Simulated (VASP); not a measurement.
# Gap of In2O3, level by level, part 4 of 5

Which functional reproduces the measured band gap of In2O3, and what does it cost? LASPH is on for some levels and off for others; the table marks which. The start is a cell from a database of measured crystal structures.

VASP 6.6.1, plane waves and PAW; the level of theory is named at each step.

So far, least gap on mesh and path (eV): step 2 (bands, level LDA, k 3×3×3) 1.20; step 3 (bands, level r2SCAN, k 3×3×3) 1.89; step 4 (bands, level TB-mBJ, k 3×3×3) 3.27; step 5 (bands, level BLYP, k 3×3×3) 1.39; step 6 (bands, level SCAN, k 3×3×3) 1.79.

### Step 8. Bands with HSE06, k 3×3×3

This step: HSE06; plane waves and PAW (In_d, O) (VASP 6.6.1).

HSE06 mixes in a quarter of exact exchange at short range, at far higher cost; in semiconductors this cures much of the gap error, while metals seldom gain.

Contents of INCAR:

```
SYSTEM = In2O3
PREC = Accurate
ENCUT = 520
EDIFF = 1E-06
NELM = 100
ISMEAR = 0
SIGMA = 0.02
LREAL = .FALSE.
ALGO = Normal
LHFCALC = .TRUE.
AEXX = 0.25
GGA = PE
HFSCREEN = 0.2
LASPH = .TRUE.
NBANDS = 54
PRECFOCK = Fast
LORBIT = 11
LWAVE = .FALSE.
LCHARG = .FALSE.
KPAR = 2
```

Contents of POSCAR:

```
In2O3
1.0
    2.7435000000      1.5839604635      4.8366666667
   -2.7435000000      1.5839604635      4.8366666667
    0.0000000000     -3.1679209270      4.8366666667
In O
4 6
Direct
    0.3573100000      0.3573100000      0.3573100000
    0.1426900000      0.1426900000      0.1426900000
    0.6426900000      0.6426900000      0.6426900000
    0.8573100000      0.8573100000      0.8573100000
    0.5480000000      0.9520000000      0.2500000000
    0.2500000000      0.5480000000      0.9520000000
    0.9520000000      0.2500000000      0.5480000000
    0.4520000000      0.0480000000      0.7500000000
    0.7500000000      0.4520000000      0.0480000000
    0.0480000000      0.7500000000      0.4520000000
```

Contents of KPOINTS:

```
Automatic mesh
0
Gamma
3 3 3
0 0 0
```

Contents of KPOINTS_OPT:

```
Line mode
6
Line-mode
Reciprocal
  0.00000000   0.00000000   0.00000000 GAMMA
  0.50000000   0.00000000   0.00000000 L

  0.50000000   0.00000000   0.00000000 L
  0.50000000   0.23816651  -0.23816651 B1

  0.76183349   0.50000000   0.23816651 B
  0.50000000   0.50000000   0.50000000 Z

  0.50000000   0.50000000   0.50000000 Z
  0.00000000   0.00000000   0.00000000 GAMMA

  0.00000000   0.00000000   0.00000000 GAMMA
  0.36908326   0.00000000  -0.36908326 X

  0.63091674   0.36908326   0.00000000 Q
  0.50000000   0.50000000   0.00000000 F

  0.50000000   0.50000000   0.00000000 F
  0.63091674   0.63091674   0.23816651 P1

  0.63091674   0.63091674   0.23816651 P1
  0.50000000   0.50000000   0.50000000 Z

  0.50000000   0.00000000   0.00000000 L
  0.76183349   0.36908326   0.36908326 P
```

Potentials, in the order of the species: In_d and O (PBE family, release 64).

The run starts from files that an earlier step left in the folder.

Command:

```
mpirun -np 8 vasp_std
```

Log:

```text
[banner, memory and clock lines left out]
running    8 mpi-ranks, on    1 nodes
[...]
|                                                                             |
|           W    W    AA    RRRRR   N    N  II  N    N   GGGG   !!!           |
|           W    W   A  A   R    R  NN   N  II  NN   N  G    G  !!!           |
|           W    W  A    A  R    R  N N  N  II  N N  N  G       !!!           |
|           W WW W  AAAAAA  RRRRR   N  N N  II  N  N N  G  GGG   !            |
|           WW  WW  A    A  R   R   N   NN  II  N   NN  G    G                |
|           W    W  A    A  R    R  N    N  II  N    N   GGGG   !!!           |
|                                                                             |
|     For optimal performance we recommend to set                             |
|       NCORE = 2 up to number-of-cores-per-socket                            |
|     NCORE specifies how many cores store one orbital (NPAR=cpu/NCORE).      |
|     This setting can greatly improve the performance of VASP for DFT.       |
[...]
DAV:  10    -0.701569700309E+02    0.19969E-05   -0.29512E-06   624   0.140E-02    0.227E-01
DAV:  11    -0.701569701266E+02   -0.95706E-07   -0.12190E-06   528   0.891E-03
   1 F= -.70156970E+02 E0= -.70156970E+02  d E =-.101378E-20
 Start KPOINTS_OPT (optional k-point list driver)
k-point batch [1-6\54]
       N       E                     dE             ncg
DAV:   1     0.596310488436E+04    0.66258E+03      704
DAV:   2    -0.818433174903E+03   -0.67815E+04      672
DAV:   3    -0.236913599845E+04   -0.15507E+04      736
DAV:   4    -0.251814812750E+04   -0.14901E+03      872
[...]
DAV:   8    -0.252418223436E+04   -0.14792E-03      992
DAV:   9    -0.252418223697E+04   -0.26091E-05      712
DAV:  10    -0.252418223711E+04   -0.14353E-06      536
[...]
k-point batch [49-54\54]
       N       E                     dE             ncg
DAV:   1     0.600079826973E+04   -0.69001E+04      720
DAV:   2    -0.829681742507E+03   -0.68305E+04      672
DAV:   3    -0.238179728797E+04   -0.15521E+04      736
DAV:   4    -0.252669457778E+04   -0.14490E+03      848
[...]
DAV:   8    -0.253252508172E+04   -0.77441E-04      984
DAV:   9    -0.253252508321E+04   -0.14965E-05      608
DAV:  10    -0.253252508336E+04   -0.14975E-06      504
```

It took 65 min on 8 MPI ranks of AMD EPYC 7R43, shared host; peak memory 2.6 GiB; 8.3 h of CPU time.

OUTCAR, selected parts (step 8):

```text
 POSITION                                       TOTAL-FORCE (eV/Angst)
 -----------------------------------------------------------------------------------
      0.00000      0.00000      5.18457        -0.000000      0.000000     -0.092933
      0.00000      0.00000      2.07043        -0.000000      0.000000      0.092933
      0.00000      0.00000      9.32543        -0.000000      0.000000      0.092933
      0.00000      0.00000     12.43957        -0.000000      0.000000     -0.092933
     -1.10837      1.58396      8.46417        -0.102069      0.000000     -0.000000
     -0.81756     -1.75186      8.46417         0.051035     -0.088394     -0.000000
      1.92594      0.16790      8.46417         0.051035      0.088394     -0.000000
      1.10837     -1.58396      6.04583         0.102069      0.000000     -0.000000
      0.81756      1.75186      6.04583        -0.051035      0.088394     -0.000000
     -1.92594     -0.16790      6.04583        -0.051035     -0.088394     -0.000000
 -----------------------------------------------------------------------------------
    total drift:                                0.000001     -0.000008     -0.000000

  FREE ENERGIE OF THE ION-ELECTRON SYSTEM (eV)
  ---------------------------------------------------
  free  energy   TOTEN  =       -70.1569701266 eV

  energy  without entropy=      -70.1569701266  energy(sigma->0) =      -70.15697013

[... 1 part as in an earlier step ...]

[... 2 further parts left out ...]
[key lines of the parts left out:]
E-fermi :   4.5926
```

The k-mesh is coarse for exact exchange; levels may shift by about 0.1 eV on a finer one.

The electronic bands at the labelled points (eV, zero at the valence-band top; v1 is the highest filled band, c1 the lowest empty one):

| point | v4 | v3 | v2 | v1 | c1 | c2 | c3 | c4 |
| --- | --- | --- | --- | --- | --- | --- | --- | --- |
| Γ | -0.27 | -0.27 | 0.00 | 0.00 | 2.84 | 7.34 | 8.22 | 9.31 |
| 0.40 of the way | -0.31 | -0.23 | -0.21 | -0.04 | 3.93 | 7.80 | 7.99 | 8.86 |
| L | -0.74 | -0.74 | -0.07 | -0.07 | 6.72 | 6.72 | 7.76 | 7.76 |
| 0.40 of the way | -0.46 | -0.46 | -0.09 | -0.09 | 6.82 | 6.82 | 7.80 | 7.80 |
| B1 | -0.36 | -0.36 | -0.15 | -0.15 | 7.42 | 7.42 | 7.77 | 7.77 |
| jump to B | -0.36 | -0.36 | -0.15 | -0.15 | 7.42 | 7.42 | 7.77 | 7.77 |
| 0.60 of the way | -0.49 | -0.49 | -0.20 | -0.20 | 6.48 | 6.48 | 8.98 | 8.98 |
| Z | -0.18 | -0.18 | -0.18 | -0.18 | 6.09 | 6.09 | 9.26 | 9.26 |
| 0.60 of the way | -0.19 | -0.19 | -0.05 | -0.05 | 3.78 | 7.24 | 8.38 | 9.38 |
| Γ | -0.27 | -0.27 | 0.00 | 0.00 | 2.84 | 7.34 | 8.22 | 9.31 |
| 0.60 of the way | -0.52 | -0.16 | -0.12 | 0.00 | 5.46 | 7.56 | 7.93 | 8.31 |
| X | -0.50 | -0.26 | -0.19 | -0.06 | 7.11 | 7.34 | 7.58 | 8.17 |
| jump to Q | -0.50 | -0.26 | -0.19 | -0.06 | 7.11 | 7.34 | 7.58 | 8.17 |
| 0.40 of the way | -0.58 | -0.26 | -0.13 | -0.05 | 7.04 | 7.33 | 8.08 | 8.32 |
| F | -0.60 | -0.30 | -0.06 | -0.04 | 7.00 | 7.33 | 8.46 | 8.50 |
| 0.40 of the way | -0.57 | -0.31 | -0.11 | -0.04 | 7.06 | 7.37 | 8.18 | 8.58 |
| P1 | -0.43 | -0.37 | -0.32 | -0.09 | 7.30 | 7.45 | 7.60 | 8.59 |
| 0.60 of the way | -0.48 | -0.35 | -0.26 | -0.16 | 6.39 | 6.39 | 9.01 | 9.11 |
| Z | -0.18 | -0.18 | -0.18 | -0.18 | 6.09 | 6.09 | 9.26 | 9.26 |
| jump to L | -0.74 | -0.74 | -0.07 | -0.07 | 6.72 | 6.72 | 7.76 | 7.76 |
| 0.40 of the way | -0.71 | -0.31 | -0.20 | -0.12 | 6.81 | 6.94 | 7.60 | 8.09 |
| P | -0.43 | -0.37 | -0.32 | -0.09 | 7.30 | 7.45 | 7.60 | 8.59 |

Of the projections kept (In, O), the largest for each band there; the rest of the weight can lie on other orbitals:

| point | v4 | v3 | v2 | v1 | c1 | c2 | c3 | c4 |
| --- | --- | --- | --- | --- | --- | --- | --- | --- |
| Γ | O 0.92 | O 0.92 | O 0.86 | O 0.86 | In 0.67 | In 0.74 | In 0.72 | In 0.51 |
| L | O 0.84 | O 0.83 | O 0.91 | O 0.91 | O 0.51 | O 0.51 | In 0.71 | In 0.71 |
| B1 | O 0.88 | O 0.88 | O 0.88 | O 0.88 | In 0.57 | In 0.57 | In 0.51 | In 0.51 |
| B | O 0.88 | O 0.88 | O 0.88 | O 0.88 | In 0.57 | In 0.57 | In 0.51 | In 0.51 |
| Z | O 0.89 | O 0.89 | O 0.89 | O 0.89 | In 0.52 | In 0.52 | In 0.63 | In 0.63 |
| Γ | O 0.92 | O 0.92 | O 0.86 | O 0.86 | In 0.67 | In 0.74 | In 0.72 | In 0.51 |

The gap is 2.84 eV, direct at Γ. Against LDA that is +1.64 eV; this run took 30 times the core time, on fewer points of the path.

### Step 9. Bands with LDA + SOC

This step: LDA, spin-orbit coupling; plane waves and PAW (In_d, O) (VASP 6.6.1).

Spin-orbit coupling needs spinors and the noncollinear program, where each band holds one electron.

Contents of INCAR:

```
SYSTEM = In2O3
PREC = Accurate
ENCUT = 520
EDIFF = 1E-06
NELM = 100
ISMEAR = 0
SIGMA = 0.02
LREAL = .FALSE.
ALGO = Normal
GGA = CA
LNONCOLLINEAR = .TRUE.
MAGMOM = 0 0 0 0 0 0 0 0 0 0 0 0 0 0 0 0 0 0 0 0 0 0 0 0 0 0 0 0 0 0
NBANDS = 108
GGA_COMPAT = .FALSE.
LASPH = .TRUE.
LSORBIT = .TRUE.
LORBIT = 11
LWAVE = .FALSE.
LCHARG = .FALSE.
KPAR = 8
```

POSCAR is that of step 8.

Contents of KPOINTS:

```
Automatic mesh
0
Gamma
4 4 4
0 0 0
```

KPOINTS_OPT, as its differences from that of step 8:

```diff
@@ -1,3 +1,3 @@
 Line mode
-6
+12
 Line-mode
```

Command:

```
mpirun -np 8 vasp_ncl
```

Log:

```text
[banner, memory and clock lines left out]
running    8 mpi-ranks, on    1 nodes
[...]
[... a notice as in an earlier step ...]

 [... a notice as in an earlier step ...]

 LDA part: xc-table for (Slater(with rela. corr.)+CA(PZ))
 , standard interpolation
 POSCAR, INCAR and KPOINTS ok, starting setup
[...]
entering main loop
       N       E                     dE             d eps       ncg     rms          rms(c)
DAV:   1     0.144480859374E+04    0.14448E+04   -0.38056E+04  2856   0.235E+03
DAV:   2     0.304562684835E+03   -0.11402E+04   -0.10866E+04  2824   0.699E+02
DAV:   3    -0.291927148861E+02   -0.33376E+03   -0.31411E+03  2988   0.313E+02
DAV:   4    -0.718851665838E+02   -0.42692E+02   -0.41904E+02  3816   0.118E+02
[...]
DAV:  12    -0.640182739218E+02   -0.47483E-04   -0.59395E-04  3832   0.209E-01    0.634E-02
DAV:  13    -0.640182696130E+02    0.43089E-05   -0.36032E-05  3816   0.730E-02    0.351E-02
DAV:  14    -0.640182703122E+02   -0.69923E-06   -0.58217E-06  3520   0.195E-02
   1 F= -.64018270E+02 E0= -.64018270E+02  d E =-.497318E-24  mag=    -0.0000     0.0000    -0.0000
 Start KPOINTS_OPT (optional k-point list driver)
k-point batch [1-13\108]
       N       E                     dE             ncg
DAV:   1     0.154278343637E+05    0.43717E+04     2892
DAV:   2     0.951820448807E+03   -0.14476E+05     2808
DAV:   3    -0.313349567727E+04   -0.40853E+04     3032
DAV:   4    -0.363763647129E+04   -0.50414E+03     3724
[...]
DAV:   8    -0.365380641688E+04   -0.41563E-03     4400
DAV:   9    -0.365380643022E+04   -0.13346E-04     4080
DAV:  10    -0.365380643063E+04   -0.40478E-06     2152
[...]
k-point batch [105-108\108]
       N       E                     dE             ncg
DAV:   1     0.219433965212E+05   -0.38092E+04      888
DAV:   2     0.174506721006E+05   -0.44927E+04      864
DAV:   3     0.161712553090E+05   -0.12794E+04      928
DAV:   4     0.160084699228E+05   -0.16279E+03     1120
[...]
DAV:   8     0.160026804979E+05   -0.12244E-03     1368
DAV:   9     0.160026804940E+05   -0.38895E-05     1216
DAV:  10     0.160026804939E+05   -0.12525E-06      664
```

The job ended after 11 min (8 MPI ranks; peak memory 6.7 GiB).

From OUTCAR (step 9):

```text
  Total       -1.7020692     -1.7020692     -2.1375541      0.0000000     -0.0000000      0.0000000
  in kB      -21.6242512    -21.6242512    -27.1569493      0.0000000     -0.0000000      0.0000000
  external PRESSURE =     -23.4684839 kB  Pullay stress =       0.0000000 kB

 POSITION                                       TOTAL-FORCE (eV/Angst)
 -----------------------------------------------------------------------------------
      0.00000      0.00000      5.18457         0.000000     -0.000000     -0.095052
      0.00000      0.00000      2.07043         0.000000     -0.000000      0.095052
      0.00000      0.00000      9.32543         0.000000     -0.000000      0.095052
      0.00000      0.00000     12.43957         0.000000     -0.000000     -0.095052
     -1.10837      1.58396      8.46417        -0.174745     -0.000000      0.000000
     -0.81756     -1.75186      8.46417         0.087373     -0.151334      0.000000
      1.92594      0.16790      8.46417         0.087373      0.151334      0.000000
      1.10837     -1.58396      6.04583         0.174745     -0.000000     -0.000000
      0.81756      1.75186      6.04583        -0.087373      0.151334      0.000000
     -1.92594     -0.16790      6.04583        -0.087373     -0.151334      0.000000
 -----------------------------------------------------------------------------------
    total drift:                               -0.000000      0.000000      0.000000

  FREE ENERGIE OF THE ION-ELECTRON SYSTEM (eV)
  ---------------------------------------------------
  free  energy   TOTEN  =       -64.0182703122 eV

  energy  without entropy=      -64.0182703122  energy(sigma->0) =      -64.01827031

 magnetization (x)
# of ion       s       p       d       tot
------------------------------------------
    1        0.000  -0.000   0.000  -0.000
    2       -0.000  -0.000   0.000  -0.000
    3       -0.000  -0.000   0.000  -0.000
    4       -0.000  -0.000   0.000  -0.000
    5        0.000  -0.000   0.000  -0.000
    6       -0.000   0.000   0.000   0.000
    7       -0.000   0.000   0.000   0.000
    8        0.000  -0.000   0.000  -0.000
    9       -0.000   0.000   0.000   0.000
   10       -0.000   0.000   0.000   0.000
--------------------------------------------------
tot          0.000   0.000   0.000   0.000

 magnetization (y)
# of ion       s       p       d       tot
------------------------------------------
    1        0.000   0.000  -0.000  -0.000
    2        0.000  -0.000   0.000   0.000
    3        0.000   0.000  -0.000  -0.000
    4        0.000  -0.000   0.000   0.000
    5        0.000   0.000   0.000   0.000
    6        0.000  -0.000   0.000  -0.000
    7       -0.000   0.000   0.000   0.000
    8       -0.000   0.000   0.000  -0.000
    9        0.000  -0.000   0.000  -0.000
   10       -0.000   0.000   0.000   0.000
--------------------------------------------------
tot          0.000  -0.000   0.000  -0.000

 magnetization (z)
# of ion       s       p       d       tot
------------------------------------------
    1        0.000  -0.000   0.000   0.000
    2       -0.000   0.000  -0.000  -0.000
    3        0.000  -0.000   0.000   0.000
    4       -0.000   0.000  -0.000  -0.000
    5        0.000   0.000   0.000   0.000
    6        0.000   0.000   0.000   0.000
    7       -0.000  -0.000   0.000  -0.000
    8        0.000   0.000   0.000   0.000
    9        0.000   0.000   0.000   0.000
   10       -0.000  -0.000   0.000  -0.000
--------------------------------------------------
tot          0.000   0.000  -0.000  -0.000

[... 1 part as in an earlier step ...]

[... 2 further parts left out ...]
[key lines of the parts left out:]
E-fermi :   5.3800
```

LASPH is switched on together with spin-orbit coupling, so the change from the scalar run holds both. At this level the cell is under a tension of 2.3 GPa, so at these settings it is away from equilibrium.

Electronic bands along the path, in eV, zero at the valence-band top; v1 is the highest filled band, c1 the lowest empty one:

| point | v4 | v3 | v2 | v1 | c1 | c2 | c3 | c4 |
| --- | --- | --- | --- | --- | --- | --- | --- | --- |
| Γ | -0.05 | -0.05 | -0.04 | -0.04 | 1.20 | 1.20 | 5.40 | 5.40 |
| 0.45 of the way | -0.19 | -0.19 | -0.02 | -0.02 | 2.59 | 2.59 | 5.87 | 5.87 |
| L | -0.07 | -0.07 | -0.07 | -0.07 | 4.87 | 4.87 | 4.87 | 4.87 |
| 0.55 of the way | -0.12 | -0.12 | -0.12 | -0.12 | 5.04 | 5.04 | 5.05 | 5.05 |
| B1 | -0.16 | -0.16 | -0.16 | -0.16 | 5.47 | 5.47 | 5.48 | 5.48 |
| jump to B | -0.16 | -0.16 | -0.16 | -0.16 | 5.47 | 5.47 | 5.48 | 5.48 |
| 0.45 of the way | -0.22 | -0.22 | -0.22 | -0.22 | 4.92 | 4.92 | 4.92 | 4.92 |
| Z | -0.20 | -0.20 | -0.20 | -0.20 | 4.32 | 4.32 | 4.32 | 4.32 |
| 0.55 of the way | -0.08 | -0.08 | -0.07 | -0.07 | 2.42 | 2.42 | 5.29 | 5.29 |
| Γ | -0.05 | -0.05 | -0.04 | -0.04 | 1.20 | 1.20 | 5.40 | 5.40 |
| 0.55 of the way | -0.14 | -0.14 | 0.00 | 0.00 | 3.47 | 3.47 | 5.60 | 5.60 |
| X | -0.22 | -0.22 | -0.07 | -0.07 | 5.19 | 5.19 | 5.41 | 5.41 |
| jump to Q | -0.22 | -0.22 | -0.07 | -0.07 | 5.19 | 5.19 | 5.41 | 5.41 |
| 0.45 of the way | -0.15 | -0.15 | -0.05 | -0.05 | 5.13 | 5.13 | 5.41 | 5.41 |
| F | -0.09 | -0.09 | -0.04 | -0.04 | 5.10 | 5.10 | 5.41 | 5.41 |
| 0.45 of the way | -0.14 | -0.14 | -0.06 | -0.06 | 5.17 | 5.17 | 5.45 | 5.45 |
| P1 | -0.32 | -0.32 | -0.11 | -0.11 | 5.36 | 5.36 | 5.53 | 5.53 |
| 0.55 of the way | -0.28 | -0.28 | -0.17 | -0.17 | 4.67 | 4.67 | 4.67 | 4.67 |
| Z | -0.20 | -0.20 | -0.20 | -0.20 | 4.32 | 4.32 | 4.32 | 4.32 |
| jump to L | -0.07 | -0.07 | -0.07 | -0.07 | 4.87 | 4.87 | 4.87 | 4.87 |
| 0.55 of the way | -0.22 | -0.22 | -0.17 | -0.17 | 5.07 | 5.07 | 5.19 | 5.19 |
| P | -0.32 | -0.32 | -0.11 | -0.11 | 5.36 | 5.36 | 5.53 | 5.53 |

Of the projections kept (In, O), the largest for each band there; the rest of the weight can lie on other orbitals:

| point | v4 | v3 | v2 | v1 | c1 | c2 | c3 | c4 |
| --- | --- | --- | --- | --- | --- | --- | --- | --- |
| Γ | O 0.86 | O 0.86 | O 0.86 | O 0.86 | In 0.64 | In 0.64 | In 0.69 | In 0.69 |
| L | O 0.91 | O 0.91 | O 0.91 | O 0.91 | O 0.57 | O 0.57 | O 0.57 | O 0.57 |
| B1 | O 0.89 | O 0.89 | O 0.89 | O 0.89 | In 0.52 | In 0.52 | In 0.52 | In 0.52 |
| B | O 0.89 | O 0.89 | O 0.89 | O 0.89 | In 0.52 | In 0.52 | In 0.52 | In 0.52 |
| Z | O 0.89 | O 0.89 | O 0.89 | O 0.89 | O 0.54 | O 0.54 | O 0.54 | O 0.54 |
| Γ | O 0.86 | O 0.86 | O 0.86 | O 0.86 | In 0.64 | In 0.64 | In 0.69 | In 0.69 |

The gap is 1.20 eV, indirect. That is the gap of LDA again, on another mesh; this run took 5.2 times the core time. The gap lies -1.88 eV from the measured 3.08 eV.

[end of part 4 of 5]

[Lines on the potential files, build, host, timing and source positions are cut from VASP's logs without a mark.]

[Logs are printed without paths, hosts, clocks, repeated set-up lines and the standing remarks that a program may print on its own settings, such as how far it seeks lower states.]

[Hosts, paths, dates, database ids (printed as entryN), source tags and the programs' standing remarks are cut or masked in the printed files.]

[A measured line is paired with the nearest computed mode of its activity, which favours agreement.]

[In band tables of VASP the shares of atoms and orbitals are scaled to a sum of 1 inside the atoms' spheres.]
